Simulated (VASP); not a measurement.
# ZnNi (P4/mmm) in VASP: a series of runs

Runs on ZnNi. Level: r2SCAN. Tasks: single point.

Program: VASP 6.6.1. These are calculated values, not measurements. Logs are shortened: lines on timing, memory, paths and dates and some standing lists are left out, and cuts for length are marked.

## Step 1: The cell of the first run

It takes space group P4/mmm (No. 123, tetragonal). The conventional cell has a = 2.907 Å, b = 2.907 Å, c = 2.884 Å, α = 90.00°, β = 90.00°, γ = 90.00°. Within 3.3 Å of Zn (site symmetry 4/mmm) lie 8 Ni at 2.51 Å and 6 Zn at 2.88 to 2.91 Å. Ni (site symmetry 4/mmm) has 8 Zn at 2.51 Å and 6 Ni at 2.88 to 2.91 Å within 3.3 Å.

## Step 2: Single point, r2SCAN

POSCAR

```
ZnNi
1.0
    2.9074984303      0.0000000000      0.0000000000
    0.0000000000      2.9074984303      0.0000000000
    0.0000000000      0.0000000000      2.8839772018
Zn Ni
1 1
Direct
    0.5000000000      0.5000000000      0.5000000000
    0.0000000000      0.0000000000      0.0000000000
```

INCAR.step1

```
ALGO = Normal
EDIFF = 1E-4
ENCUT = 520
GGA = PE
ISMEAR = 0
LASPH = T
LCHARG = F
LREAL = F
LWAVE = T
NBANDS = 18
NELM = 80
PREC = Accurate
SIGMA = 0.15
```

INCAR.step2

```
ALGO = Normal
EDIFF = 1E-6
ENCUT = 520
ISIF = 2
ISMEAR = 0
ISTART = 1
LASPH = T
LCHARG = F
LMIXTAU = T
LREAL = F
LWAVE = F
METAGGA = R2SCAN
NBANDS = 18
NELM = 80
PREC = Accurate
SIGMA = 0.15
```

KPOINTS

```
k-points
0
Gamma
  20 20 16
```

Potentials or basis: VASP PAW PBE potentials, release 64 (Zn, Ni).

The run is started by

```sh
$ cat potpaw_PBE.64/Zn/POTCAR potpaw_PBE.64/Ni/POTCAR > POTCAR
$ cp INCAR.step1 INCAR
$ mpirun -np 1 vasp_std > vasp.out
$ cp INCAR.step2 INCAR
$ mpirun -np 1 vasp_std > vasp.out
```

OUTCAR:

```text
EDIFF = 1E-6
   ENCUT = 520
   ISIF = 2
   ISMEAR = 0
   ISTART = 1
   LASPH = T
   LREAL = F
   METAGGA = R2SCAN
   NELM = 80
   PREC = Accurate

 ion  position               nearest neighbor table
   1  0.500  0.500  0.500-   2 2.51   2 2.51   2 2.51   2 2.51   2 2.51   2 2.51   2 2.51   2 2.51

   2  0.000  0.000  0.000-   1 2.51   1 2.51   1 2.51   1 2.51   1 2.51   1 2.51   1 2.51   1 2.51

  LATTYP: Found a simple tetragonal cell.
 ALAT       =     2.9074984303
 C/A-ratio  =     0.9919101492

  Lattice vectors:

 A1 = (   2.9074984303,   0.0000000000,   0.0000000000)
 A2 = (   0.0000000000,   2.9074984303,   0.0000000000)
 A3 = (   0.0000000000,   0.0000000000,   2.8839772018)

Analysis of symmetry for initial positions (statically):
=====================================================================
 Subroutine PRICEL returns:
 Original cell was already a primitive cell.

 Routine SETGRP: Setting up the symmetry group for a
 simple tetragonal supercell.

 Subroutine GETGRP returns: Found 16 space group operations
 (whereof 16 operations were pure point group operations)
 out of a pool of 16 trial point group operations.

The static configuration has the point symmetry D_4h.

Analysis of symmetry for dynamics (positions and initial velocities):
=====================================================================
 Subroutine PRICEL returns:
 Original cell was already a primitive cell.

 Routine SETGRP: Setting up the symmetry group for a
 simple tetragonal supercell.

 Subroutine GETGRP returns: Found 16 space group operations
 (whereof 16 operations were pure point group operations)
 out of a pool of 16 trial point group operations.

The dynamic configuration has the point symmetry D_4h.

 Subroutine INISYM returns: Found 16 space group operations
 (whereof 16 operations are pure point group operations),
 and found     1 'primitive' translations

----------------------------------------------------------------------------------------

                                     Primitive cell

  volume of cell :      24.3798

  direct lattice vectors                    reciprocal lattice vectors
     2.907498430  0.000000000  0.000000000     0.343938277  0.000000000  0.000000000
     0.000000000  2.907498430  0.000000000     0.000000000  0.343938277  0.000000000
     0.000000000  0.000000000  2.883977202     0.000000000  0.000000000  0.346743379

  length of vectors
     2.907498430  2.907498430  2.883977202     0.343938277  0.343938277  0.346743379

  position of ions in fractional coordinates (direct lattice)
     0.500000000  0.500000000  0.500000000
     0.000000000  0.000000000  0.000000000

  ion indices of the primitive-cell ions
   primitive index   ion index
                 1           1
                 2           2

----------------------------------------------------------------------------------------

 KPOINTS: k-points

Automatic generation of k-mesh.
 Grid dimensions read from file:
 generate k-points for:   20   20   16

 Generating k-lattice:

  Cartesian coordinates                     Fractional coordinates (reciprocal lattice)
     0.017196914  0.000000000  0.000000000     0.050000000  0.000000000  0.000000000
     0.000000000  0.017196914  0.000000000     0.000000000  0.050000000  0.000000000
     0.000000000  0.000000000  0.021671461     0.000000000  0.000000000  0.062500000

  Length of vectors
     0.017196914  0.017196914  0.021671461

  Shift w.r.t. Gamma in fractional coordinates (k-lattice)
     0.000000000  0.000000000  0.000000000

 Subroutine IBZKPT returns following result:
 ===========================================

 Found    594 irreducible k-points:

 Following reciprocal coordinates:
            Coordinates               Weight
  0.000000  0.000000  0.000000      1.000000
  0.050000  0.000000  0.000000      4.000000
  0.100000  0.000000  0.000000      4.000000
  0.150000  0.000000  0.000000      4.000000
  0.200000  0.000000  0.000000      4.000000
  0.250000  0.000000  0.000000      4.000000
[... 16 lines left out ...]
  0.150000  0.100000  0.000000      8.000000
  0.200000  0.100000  0.000000      8.000000
 [... further k-points ...]
   k-points           NKPTS =    594   k-points in BZ     NKDIM =    594   number of bands    NBANDS=     18
   number of dos      NEDOS =    301   number of ions     NIONS =      2
   total plane-waves  NPLWV =  13824
   dimension x,y,z NGX =    24 NGY =   24 NGZ =   24
   dimension x,y,z NGXF=    48 NGYF=   48 NGZF=   48
   ions per type =               1   1
   NGX,Y,Z   is equivalent  to a cutoff of  13.72, 13.72, 13.83 a.u.
   NGXF,Y,Z  is equivalent  to a cutoff of  27.45, 27.45, 27.67 a.u.
 SYSTEM =  unknown system
   PREC   = accura    normal or accurate (medium, high low for compatibility)
   ISTART =      1    job   : 0-new  1-cont  2-samecut
   ICHARG =      0    charge: 1-file 2-atom 10-const
   ISPIN  =      1    spin polarized calculation?
   LNONCOLLINEAR =      F non collinear calculations
   LSORBIT =      F    spin-orbit coupling
   LASPH  =      T    aspherical Exc in radial PAW
   ENCUT  =  520.0 eV  38.22 Ry    6.18 a.u.   5.41  5.41  5.36*2*pi/ulx,y,z
   NELM   =     80;   NELMIN=  2; NELMDL=  0     # of ELM steps
   EDIFF  = 0.1E-05   stopping-criterion for ELM
   LREAL  =      F    real-space projection
   EDIFFG = 0.1E-04   stopping-criterion for IOM
   NSW    =      0    number of steps for IOM
   IBRION =     -1    ionic relax: 0-MD 1-quasi-New 2-CG
   NFREE  =      0    steps in history (QN), initial steepest desc. (CG)
   ISIF   =      2    stress and relaxation
   ISYM   =      2    0-nonsym 1-usesym 2-fastsym
   POTIM  = 0.5000    time-step for ionic-motion
   TEBEG  =    0.0;   TEEND  =   0.0 temperature during run
   PSTRESS=    0.0 pullay stress
   NELECT =      22.0000    total number of electrons
   NUPDOWN=      -1.0000    fix difference up-down
   EMIN   =  10.00;   EMAX   =-10.00  energy-range for DOS
   EFERMI =   0.00;   METHOD = LEGACY
   ISMEAR =     0;   SIGMA  =   0.15  broadening in eV -4-tet -1-fermi 0-gaus
   EFERMI_NEDOS =   21; number of points for ismear=-14 and -15
   IALGO  =     38    algorithm
   IMIX   =      4    mixing-type and parameters
     AMIX     =   0.40;   BMIX     =  1.00
     AMIX_MAG =   1.60;   BMIX_MAG =  1.00
  volume/ion in A,a.u.               =      12.19        82.26
  Fermi-wavevector in a.u.,A,eV,Ry     =   1.581996  2.989539 34.051467  2.502712
  Thomas-Fermi vector in A             =   2.681987
   LORBIT       =      0    0 simple, 1 ext, 2 COOP (PROOUT), +10 PAW based schemes
   METAGGA = R2SCAN    functional components
   LHFCALC =     F    Hartree Fock is set to
   AEXX    =    0.0000 exact exchange contribution
   IVDW    =     0    specifies the selected vdW correction
   LEPSILON=     F    determine dielectric tensor
   LRPA    =     F    only Hartree local field effects (RPA)
 non-spin polarized calculation
 Gauss-broadening in eV      SIGMA  =   0.15
  energy-cutoff  :      520.00
  volume of cell :       24.38
 maximum number of plane-waves:       673
 NGX is ok and might be reduce to    24
   NGX = 11   NGY = 11   NGZ = 11

 number of electron      22.0000001 magnetization

 Free energy of the ion-electron system (eV)
  ---------------------------------------------------
  ext. energy  EPLUGINS =         0.00000000
  ---------------------------------------------------
  free energy    TOTEN  =       -21.31828819 eV

  energy without entropy =      -21.30410326  energy(sigma->0) =      -21.31119572

 E-fermi :   5.8292     XC(G=0): -13.8021

 val. band max:        5.8259288148   @ k =   0.3000   0.3000   0.4375
 cond. band min:       5.8323438140   @ k =   0.4000   0.0500   0.4375
 fundamental gap:      0.0064149992
 Fermi energy:         5.8291974652

 k-point     1 :       0.0000    0.0000    0.0000
  band No.  band energies     occupation
      1      -4.5669      2.00000
      2      -2.0272      2.00000
      3      -2.0211      2.00000
      4      -1.2303      2.00000
      5      -1.2203      2.00000
      6      -1.2203      2.00000
[... 10 lines left out ...]
     17      21.0751      0.00000
     18      31.1884      0.00000

 k-point     2 :       0.0500    0.0000    0.0000
  band No.  band energies     occupation
      1      -4.5181      2.00000
      2      -2.0207      2.00000
      3      -2.0110      2.00000
      4      -1.2348      2.00000
      5      -1.2248      2.00000
      6      -1.2183      2.00000
[... 10 lines left out ...]
     17      21.2768      0.00000
     18      30.6071      0.00000

 k-point     3 :       0.1000    0.0000    0.0000
  band No.  band energies     occupation
      1      -4.3726      2.00000
      2      -2.0036      2.00000
      3      -1.9794      2.00000
      4      -1.2480      2.00000
      5      -1.2377      2.00000
      6      -1.2127      2.00000
[... 10 lines left out ...]
     17      22.0443      0.00000
     18      29.4566      0.00000

 k-point     4 :       0.1500    0.0000    0.0000
  band No.  band energies     occupation
      1      -4.1331      2.00000
      2      -1.9773      2.00000
      3      -1.9271      2.00000
      4      -1.2684      2.00000
      5      -1.2579      2.00000
      6      -1.2038      2.00000
[... 375 lines left out ...]
      4      -1.2660      2.00000
      5      -1.2454      2.00000
      6      -1.2183      2.00000
[... 10 lines left out ...]
     17      22.6312      0.00000
     18      27.1084      0.00000

 k-point    23 :       0.1500    0.1000    0.0000
  band No.  band energies     occupation
      1      -3.9445      2.00000
      2      -1.9472      2.00000
      3      -1.8955      2.00000
      4      -1.2861      2.00000
      5      -1.2630      2.00000
      6      -1.2159      2.00000
[... 10 lines left out ...]
     17      23.7802      0.00000
     18      25.6992      0.00000

 k-point    24 :       0.2000    0.1000    0.0000
  band No.  band energies     occupation
      1      -3.6232      2.00000
      2      -1.9146      2.00000
      3      -1.8252      2.00000
      4      -1.3091      2.00000
      5      -1.2882      2.00000
      6      -1.2098      2.00000
[... 10 lines left out ...]
     17      24.3335      0.00000
     18      25.4971      0.00000

 [... further k-points ...]

------------------------ aborting loop because EDIFF is reached ----------------------------------------

  FORCE on cell =-STRESS in cart. coord.  units (eV):
  Direction    XX          YY          ZZ          XY          YZ          ZX
  --------------------------------------------------------------------------------------
  -------------------------------------------------------------------------------------
  Total       -1.0745475     -1.0745475     -1.1263526      0.0000000      0.0000000     -0.0000000
  in kB      -70.6163738    -70.6163738    -74.0208624      0.0000000      0.0000000     -0.0000000
  external PRESSURE =     -71.7512033 kB  Pullay stress =       0.0000000 kB

 VOLUME and BASIS-vectors are now :
 -----------------------------------------------------------------------------
  energy-cutoff  :      520.00
  volume of cell :       24.38
      direct lattice vectors                 reciprocal lattice vectors
     2.907498430  0.000000000  0.000000000     0.343938277  0.000000000  0.000000000
     0.000000000  2.907498430  0.000000000     0.000000000  0.343938277  0.000000000
     0.000000000  0.000000000  2.883977202     0.000000000  0.000000000  0.346743379

 POSITION                                       TOTAL-FORCE (eV/Angst)
 -----------------------------------------------------------------------------------
      1.45375      1.45375      1.44199         0.000000      0.000000      0.000000
      0.00000      0.00000      0.00000         0.000000      0.000000      0.000000
 -----------------------------------------------------------------------------------
    total drift:                                0.000000      0.000000     -0.000000

  FREE ENERGIE OF THE ION-ELECTRON SYSTEM (eV)
  ---------------------------------------------------
  free  energy   TOTEN  =       -21.3182881875 eV

  energy  without entropy=      -21.3041032623  energy(sigma->0) =      -21.31119572
```

It took 3.4 min on 1 thread of Intel Xeon 6975P-C (Granite Rapids), shared host; peak memory 0.37 GiB.

What came out:

- Free energy: -21.3183 eV
- Pressure: -7.2 GPa
- Band gap on the k mesh: zero (bands 11 and 12 overlap by 5.81 eV)

Levels at points of the mesh, in eV from the Fermi level:
```
           k point  band 8  band 9  band 10  band 11  band 12  band 13  band 14  band 15
(0.00, 0.00, 0.00)   -2.19   -1.00    -1.00    -1.00     7.50     7.50     7.81    12.74
(0.50, 0.00, 0.00)   -2.30   -1.76    -1.73    -1.07    -0.15    13.48    13.76    14.30
(0.50, 0.50, 0.00)   -1.47   -1.47    -1.25    -1.25    -0.62     3.48     3.86    15.94
(0.00, 0.00, 0.50)   -2.28   -1.77    -1.77    -1.07    -0.09    13.57    13.57    14.38
(0.50, 0.00, 0.50)   -1.42   -1.40    -1.27    -1.25    -0.61     3.55     3.95    15.71
(0.50, 0.50, 0.50)   -3.28   -0.59    -0.57     5.19     5.46     5.50     5.50     6.00
```

Caveat: the cell stands under tension; the PAW data sets were made with another functional, which shifts forces and pressure a little.

[end of part 1 of 2]
